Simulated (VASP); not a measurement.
# MgZn3 (Pm-3m) in VASP: a series of runs

MgZn3 is run at these levels: PBEsol+D3(BJ); tasks: single point.

All numbers are computed with VASP 6.6.1; they aren't measurements. Logs are shortened: lines on timing, memory, paths and dates and some standing lists are left out, and cuts for length are marked.

## (1) The cell of the first run

Symmetry: Pm-3m, No. 221, cubic system. The conventional cell has a = 3.966 Å, b = 3.966 Å, c = 3.966 Å, α = 90.00°, β = 90.00°, γ = 90.00°. Within 3.7 Å of Mg (site symmetry m-3m) lie 12 Zn at 2.80 Å. Zn (site symmetry 4/mmm) has 4 Mg at 2.80 Å and 8 Zn at 2.80 Å within 3.7 Å.

## (2) Single point, PBEsol+D3(BJ)

INCAR reads:

```
SYSTEM = MgZn3
  PREC = Accurate
  ENCUT = 600
  EDIFF = 1E-6
  ISMEAR = -1
  SIGMA = 0.02
  LREAL = .False.
  LASPH = .True.
  NELM = 120
  ALGO = Normal
  ISIF = 2
  LWAVE = .False.
  LCHARG = .False.
  GGA = PS
  IVDW = 12
  NBANDS = 27
  GGA_COMPAT = .False.
```

KPOINTS reads:

```
Automatic mesh
0
Gamma
  4 4 4
  0 0 0
```

POSCAR reads:

```
MgZn3
1.0
    3.9662860000      0.0000000000      0.0000000000
    0.0000000000      3.9662860000      0.0000000000
    0.0000000000      0.0000000000      3.9662860000
Mg Zn
1 3
Direct
    0.0000000000      0.0000000000      0.0000000000
    0.5000000000      0.5000000000      0.0000000000
    0.0000000000      0.5000000000      0.5000000000
    0.5000000000      0.0000000000      0.5000000000
```

Potentials or basis: VASP PAW PBE potentials, release 64 (Mg, Zn).

Command:

```bash
cat potpaw_PBE.64/Mg/POTCAR potpaw_PBE.64/Zn/POTCAR > POTCAR
mpirun -np 1 vasp_std > vasp.out
```

OUTCAR:

```text
SYSTEM = MgZn3
   PREC = Accurate
   ENCUT = 600
   EDIFF = 1E-6
   ISMEAR = -1
   LREAL = .False.
   LASPH = .True.
   NELM = 120
   ISIF = 2
   GGA = PS
   IVDW = 12
 IVDW          = 12

 ion  position               nearest neighbor table
   1  0.000  0.000  0.000-   2 2.80   3 2.80   4 2.80   3 2.80   4 2.80   2 2.80   3 2.80   3 2.80
                             2 2.80   4 2.80   4 2.80   2 2.80
   2  0.500  0.500  0.000-   1 2.80   3 2.80   4 2.80   3 2.80   4 2.80   1 2.80   4 2.80   4 2.80
                             1 2.80   3 2.80   3 2.80   1 2.80
   3  0.000  0.500  0.500-   1 2.80   2 2.80   4 2.80   1 2.80   2 2.80   1 2.80   4 2.80   1 2.80
                             2 2.80   4 2.80   2 2.80   4 2.80
   4  0.500  0.000  0.500-   1 2.80   2 2.80   3 2.80   1 2.80   2 2.80   2 2.80   3 2.80   2 2.80
                             1 2.80   3 2.80   1 2.80   3 2.80

  LATTYP: Found a simple cubic cell.
 ALAT       =     3.9662860000

  Lattice vectors:

 A1 = (   3.9662860000,   0.0000000000,   0.0000000000)
 A2 = (   0.0000000000,   3.9662860000,   0.0000000000)
 A3 = (   0.0000000000,   0.0000000000,   3.9662860000)

Analysis of symmetry for initial positions (statically):
=====================================================================
 Subroutine PRICEL returns:
 Original cell was already a primitive cell.

 Routine SETGRP: Setting up the symmetry group for a
 simple cubic supercell.

 Subroutine GETGRP returns: Found 48 space group operations
 (whereof 48 operations were pure point group operations)
 out of a pool of 48 trial point group operations.

The static configuration has the point symmetry O_h .

Analysis of symmetry for dynamics (positions and initial velocities):
=====================================================================
 Subroutine PRICEL returns:
 Original cell was already a primitive cell.

 Routine SETGRP: Setting up the symmetry group for a
 simple cubic supercell.

 Subroutine GETGRP returns: Found 48 space group operations
 (whereof 48 operations were pure point group operations)
 out of a pool of 48 trial point group operations.

The dynamic configuration has the point symmetry O_h .

 Subroutine INISYM returns: Found 48 space group operations
 (whereof 48 operations are pure point group operations),
 and found     1 'primitive' translations

----------------------------------------------------------------------------------------

                                     Primitive cell

  volume of cell :      62.3953

  direct lattice vectors                    reciprocal lattice vectors
     3.966286000  0.000000000  0.000000000     0.252125036  0.000000000  0.000000000
     0.000000000  3.966286000  0.000000000     0.000000000  0.252125036  0.000000000
     0.000000000  0.000000000  3.966286000     0.000000000  0.000000000  0.252125036

  length of vectors
     3.966286000  3.966286000  3.966286000     0.252125036  0.252125036  0.252125036

  position of ions in fractional coordinates (direct lattice)
     0.000000000  0.000000000  0.000000000
     0.500000000  0.500000000  0.000000000
     0.000000000  0.500000000  0.500000000
     0.500000000  0.000000000  0.500000000

  ion indices of the primitive-cell ions
   primitive index   ion index
                 1           1
                 2           2
                 3           3
                 4           4

----------------------------------------------------------------------------------------

 KPOINTS: Automatic mesh

Automatic generation of k-mesh.
 Grid dimensions read from file:
 generate k-points for:    4    4    4

 Generating k-lattice:

  Cartesian coordinates                     Fractional coordinates (reciprocal lattice)
     0.063031259  0.000000000  0.000000000     0.250000000  0.000000000  0.000000000
     0.000000000  0.063031259  0.000000000     0.000000000  0.250000000  0.000000000
     0.000000000  0.000000000  0.063031259     0.000000000  0.000000000  0.250000000

  Length of vectors
     0.063031259  0.063031259  0.063031259

  Shift w.r.t. Gamma in fractional coordinates (k-lattice)
     0.000000000  0.000000000  0.000000000

 Subroutine IBZKPT returns following result:
 ===========================================

 Found     10 irreducible k-points:

 Following reciprocal coordinates:
            Coordinates               Weight
  0.000000  0.000000  0.000000      1.000000
  0.250000  0.000000  0.000000      6.000000
  0.500000  0.000000  0.000000      3.000000
  0.250000  0.250000  0.000000     12.000000
  0.500000  0.250000  0.000000     12.000000
  0.500000  0.500000  0.000000      3.000000
  0.250000  0.250000  0.250000      8.000000
  0.500000  0.250000  0.250000     12.000000
  0.500000  0.500000  0.250000      6.000000
  0.500000  0.500000  0.500000      1.000000
   k-points           NKPTS =     10   k-points in BZ     NKDIM =     10   number of bands    NBANDS=     27
   number of dos      NEDOS =    301   number of ions     NIONS =      4
   total plane-waves  NPLWV =  32768
   dimension x,y,z NGX =    32 NGY =   32 NGZ =   32
   dimension x,y,z NGXF=    64 NGYF=   64 NGZF=   64
   ions per type =               1   3
   NGX,Y,Z   is equivalent  to a cutoff of  13.41, 13.41, 13.41 a.u.
   NGXF,Y,Z  is equivalent  to a cutoff of  26.83, 26.83, 26.83 a.u.
 SYSTEM =  MgZn3
   PREC   = accura    normal or accurate (medium, high low for compatibility)
   ISTART =      0    job   : 0-new  1-cont  2-samecut
   ICHARG =      2    charge: 1-file 2-atom 10-const
   ISPIN  =      1    spin polarized calculation?
   LNONCOLLINEAR =      F non collinear calculations
   LSORBIT =      F    spin-orbit coupling
   LASPH  =      T    aspherical Exc in radial PAW
   ENCUT  =  600.0 eV  44.10 Ry    6.64 a.u.   7.92  7.92  7.92*2*pi/ulx,y,z
   NELM   =    120;   NELMIN=  2; NELMDL= -5     # of ELM steps
   EDIFF  = 0.1E-05   stopping-criterion for ELM
   LREAL  =      F    real-space projection
   EDIFFG = 0.1E-04   stopping-criterion for IOM
   NSW    =      0    number of steps for IOM
   IBRION =     -1    ionic relax: 0-MD 1-quasi-New 2-CG
   NFREE  =      0    steps in history (QN), initial steepest desc. (CG)
   ISIF   =      2    stress and relaxation
   ISYM   =      2    0-nonsym 1-usesym 2-fastsym
   POTIM  = 0.5000    time-step for ionic-motion
   TEBEG  =    0.0;   TEEND  =   0.0 temperature during run
   PSTRESS=    0.0 pullay stress
   NELECT =      38.0000    total number of electrons
   NUPDOWN=      -1.0000    fix difference up-down
   EMIN   =  10.00;   EMAX   =-10.00  energy-range for DOS
   EFERMI =   0.00;   METHOD = LEGACY
   ISMEAR =    -1;   SIGMA  =   0.02  broadening in eV -4-tet -1-fermi 0-gaus
   EFERMI_NEDOS =   21; number of points for ismear=-14 and -15
   IALGO  =     38    algorithm
   IMIX   =      4    mixing-type and parameters
     AMIX     =   0.40;   BMIX     =  1.00
     AMIX_MAG =   1.60;   BMIX_MAG =  1.00
  volume/ion in A,a.u.               =      15.60       105.27
  Fermi-wavevector in a.u.,A,eV,Ry     =   1.387667  2.622311 26.199656  1.925620
  Thomas-Fermi vector in A             =   2.511867
   LORBIT       =      0    0 simple, 1 ext, 2 COOP (PROOUT), +10 PAW based schemes
   GGA     = PS    functional components
   LHFCALC =     F    Hartree Fock is set to
   AEXX    =    0.0000 exact exchange contribution
   IVDW    =    12    specifies the selected vdW correction
   LEPSILON=     F    determine dielectric tensor
   LRPA    =     F    only Hartree local field effects (RPA)
 non-spin polarized calculation
  energy-cutoff  :      600.00
  volume of cell :       62.40
 maximum number of plane-waves:      2176
 NGX is ok and might be reduce to    32
   NGX = 15   NGY = 15   NGZ = 15

 number of electron      38.0000026 magnetization

 Free energy of the ion-electron system (eV)
  ---------------------------------------------------
  ext. energy  EPLUGINS =         0.00000000
  ---------------------------------------------------
  free energy    TOTEN  =        -6.68663496 eV

  energy without entropy =       -6.68240702  energy(sigma->0) =       -6.68452099

 E-fermi :   3.4178     XC(G=0): -11.1331

 val. band max:        3.2381713591   @ k =   0.2500   0.0000   0.0000
 cond. band min:       3.4397849850   @ k =   0.5000   0.2500   0.2500
 fundamental gap:      0.2016136259
 Fermi energy:         3.4178261282

 k-point     1 :       0.0000    0.0000    0.0000
  band No.  band energies     occupation
      1      -6.5920      2.00000
      2      -4.9171      2.00000
      3      -4.7222      2.00000
      4      -4.7222      2.00000
      5      -4.7222      2.00000
      6      -4.6529      2.00000
[... 19 lines left out ...]
     26      12.2827      0.00000
     27      12.2827      0.00000

 k-point     2 :       0.2500    0.0000    0.0000
  band No.  band energies     occupation
      1      -5.9971      2.00000
      2      -4.7938      2.00000
      3      -4.6780      2.00000
      4      -4.6263      2.00000
      5      -4.6246      2.00000
      6      -4.6246      2.00000
[... 19 lines left out ...]
     26      10.2369      0.00000
     27      12.5436      0.00000

 k-point     3 :       0.5000    0.0000    0.0000
  band No.  band energies     occupation
      1      -4.9650      2.00000
      2      -4.6444      2.00000
      3      -4.6251      2.00000
      4      -4.4361      2.00000
      5      -4.4361      2.00000
      6      -4.4214      2.00000
[... 19 lines left out ...]
     26      13.9366      0.00000
     27      13.9366      0.00000

 k-point     4 :       0.2500    0.2500    0.0000
  band No.  band energies     occupation
      1      -5.4493      2.00000
      2      -4.6787      2.00000
      3      -4.6379      2.00000
      4      -4.5683      2.00000
      5      -4.5382      2.00000
      6      -4.5242      2.00000
[... 19 lines left out ...]
     26      10.0783      0.00000
     27      10.6911      0.00000

 k-point     5 :       0.5000    0.2500    0.0000
  band No.  band energies     occupation
      1      -4.6644      2.00000
      2      -4.5521      2.00000
      3      -4.5352      2.00000
      4      -4.4858      2.00000
      5      -4.4534      2.00000
      6      -4.3988      2.00000
[... 19 lines left out ...]
     26      11.2263      0.00000
     27      11.5308      0.00000

 k-point     6 :       0.5000    0.5000    0.0000
  band No.  band energies     occupation
      1      -4.5445      2.00000
      2      -4.5445      2.00000
      3      -4.4719      2.00000
      4      -4.4462      2.00000
      5      -4.4223      2.00000
      6      -4.2784      2.00000
[... 19 lines left out ...]
     26       9.2516      0.00000
     27       9.9024      0.00000

 k-point     7 :       0.2500    0.2500    0.2500
  band No.  band energies     occupation
      1      -5.0833      2.00000
      2      -4.6616      2.00000
      3      -4.5569      2.00000
      4      -4.5569      2.00000
      5      -4.5114      2.00000
      6      -4.3634      2.00000
[... 19 lines left out ...]
     26      11.4108      0.00000
     27      13.5105      0.00000

 k-point     8 :       0.5000    0.2500    0.2500
  band No.  band energies     occupation
      1      -4.7535      2.00000
      2      -4.6731      2.00000
      3      -4.5792      2.00000
      4      -4.4618      2.00000
      5      -4.4502      2.00000
      6      -4.3688      2.00000
[... 19 lines left out ...]
     26      12.3153      0.00000
     27      12.3749      0.00000

 k-point     9 :       0.5000    0.5000    0.2500
  band No.  band energies     occupation
      1      -4.7672      2.00000
      2      -4.6729      2.00000
      3      -4.6729      2.00000
      4      -4.6460      2.00000
      5      -4.3596      2.00000
      6      -4.3596      2.00000
[... 19 lines left out ...]
     26      13.6813      0.00000
     27      14.1451      0.00000

 k-point    10 :       0.5000    0.5000    0.5000
  band No.  band energies     occupation
      1      -4.8953      2.00000
      2      -4.7679      2.00000
      3      -4.7679      2.00000
      4      -4.7679      2.00000
      5      -4.3592      2.00000
      6      -4.3592      2.00000
[... 19 lines left out ...]
     26      17.9675      0.00000
     27      18.1094      0.00000

------------------------ aborting loop because EDIFF is reached ----------------------------------------

 Edisp (eV)   -1.43096

 E8    (eV) :    -0.9309

  FORCE on cell =-STRESS in cart. coord.  units (eV):
  Direction    XX          YY          ZZ          XY          YZ          ZX
  --------------------------------------------------------------------------------------
  -------------------------------------------------------------------------------------
  Total      -1.87273    -1.87273    -1.87273     0.00000     0.00000    -0.00000
  in kB     -48.08756   -48.08756   -48.08756     0.00000     0.00000    -0.00000
  external pressure =      -48.09 kB  Pullay stress =        0.00 kB

 VOLUME and BASIS-vectors are now :
 -----------------------------------------------------------------------------
  energy-cutoff  :      600.00
  volume of cell :       62.40
      direct lattice vectors                 reciprocal lattice vectors
     3.966286000  0.000000000  0.000000000     0.252125036  0.000000000  0.000000000
     0.000000000  3.966286000  0.000000000     0.000000000  0.252125036  0.000000000
     0.000000000  0.000000000  3.966286000     0.000000000  0.000000000  0.252125036

 POSITION                                       TOTAL-FORCE (eV/Angst)
 -----------------------------------------------------------------------------------
      0.00000      0.00000      0.00000         0.000000      0.000000      0.000000
      1.98314      1.98314      0.00000         0.000000      0.000000      0.000000
      0.00000      1.98314      1.98314         0.000000      0.000000      0.000000
      1.98314      0.00000      1.98314         0.000000      0.000000      0.000000
 -----------------------------------------------------------------------------------
    total drift:                                0.000000     -0.000000     -0.000000

  FREE ENERGIE OF THE ION-ELECTRON SYSTEM (eV)
  ---------------------------------------------------
  free  energy   TOTEN  =        -8.1175943561 eV

  energy  without entropy=       -8.1133664089  energy(sigma->0) =       -8.11548038
```

Run time: 9.8 s. Hardware: 1 thread of Intel Xeon Platinum 8488C (Sapphire Rapids), shared host; peak memory 0.19 GiB.

Results:

| Property | Result |
| --- | --- |
| Free energy | -8.1176 eV |
| Pressure | -4.8 GPa |
| Band gap on the k mesh | zero (bands 19 and 20 overlap by 3.63 eV) |
| Dispersion energy per atom | -0.358 eV |

Caveat: the k points lie up to 0.40 Å⁻¹ apart, too coarse for converged energies and pressures of a metal; three body term missing; the PAW data sets were made with another functional, which shifts forces and pressure a little.

## (3) Single point, PBEsol+D3(BJ)

INCAR reads:

```
ALGO = Normal
EDIFF = 1E-6
ENCUT = 600
GGA = PS
GGA_COMPAT = False
ISIF = 2
ISMEAR = -1
IVDW = 12
LASPH = True
LCHARG = False
LREAL = False
LWAVE = False
NBANDS = 27
NELM = 120
PREC = Accurate
SIGMA = 0.02
```

KPOINTS reads:

```
k-points
0
Gamma
  4 4 4
```

POSCAR is that of step 2.

Potentials or basis: VASP PAW PBE potentials, release 64 (Mg, Zn).

Command:

```bash
cat potpaw_PBE.64/Mg/POTCAR potpaw_PBE.64/Zn/POTCAR > POTCAR
mpirun -np 1 vasp_std > vasp.out
```

It took 9.4 s on 1 thread of Intel Xeon Platinum 8488C (Sapphire Rapids), shared host; peak memory 0.19 GiB.

Results (log left out):

- Free energy: -8.1176 eV
- Pressure: -4.8 GPa
- Band gap on the k mesh: zero (bands 19 and 20 overlap by 3.63 eV)
- Dispersion energy per atom: -0.358 eV

Levels at points of the mesh, in eV from the Fermi level:
```tsv
k point	band 17	band 18	band 19	band 20	band 21	band 22
(0.00, 0.00, 0.00)	-0.94	-0.94	-0.94	0.71	0.71	3.31
(0.50, 0.00, 0.00)	-6.94	1.44	1.44	2.46	2.46	2.63
(0.50, 0.50, 0.00)	-4.64	-4.64	-3.93	3.86	3.86	4.78
(0.50, 0.50, 0.50)	-2.80	-2.80	-2.80	-2.19	-2.19	-2.19
```

Caveat: the k points lie up to 0.40 Å⁻¹ apart, too coarse for converged energies and pressures of a metal; three body term missing; the PAW data sets were made with another functional, which shifts forces and pressure a little.
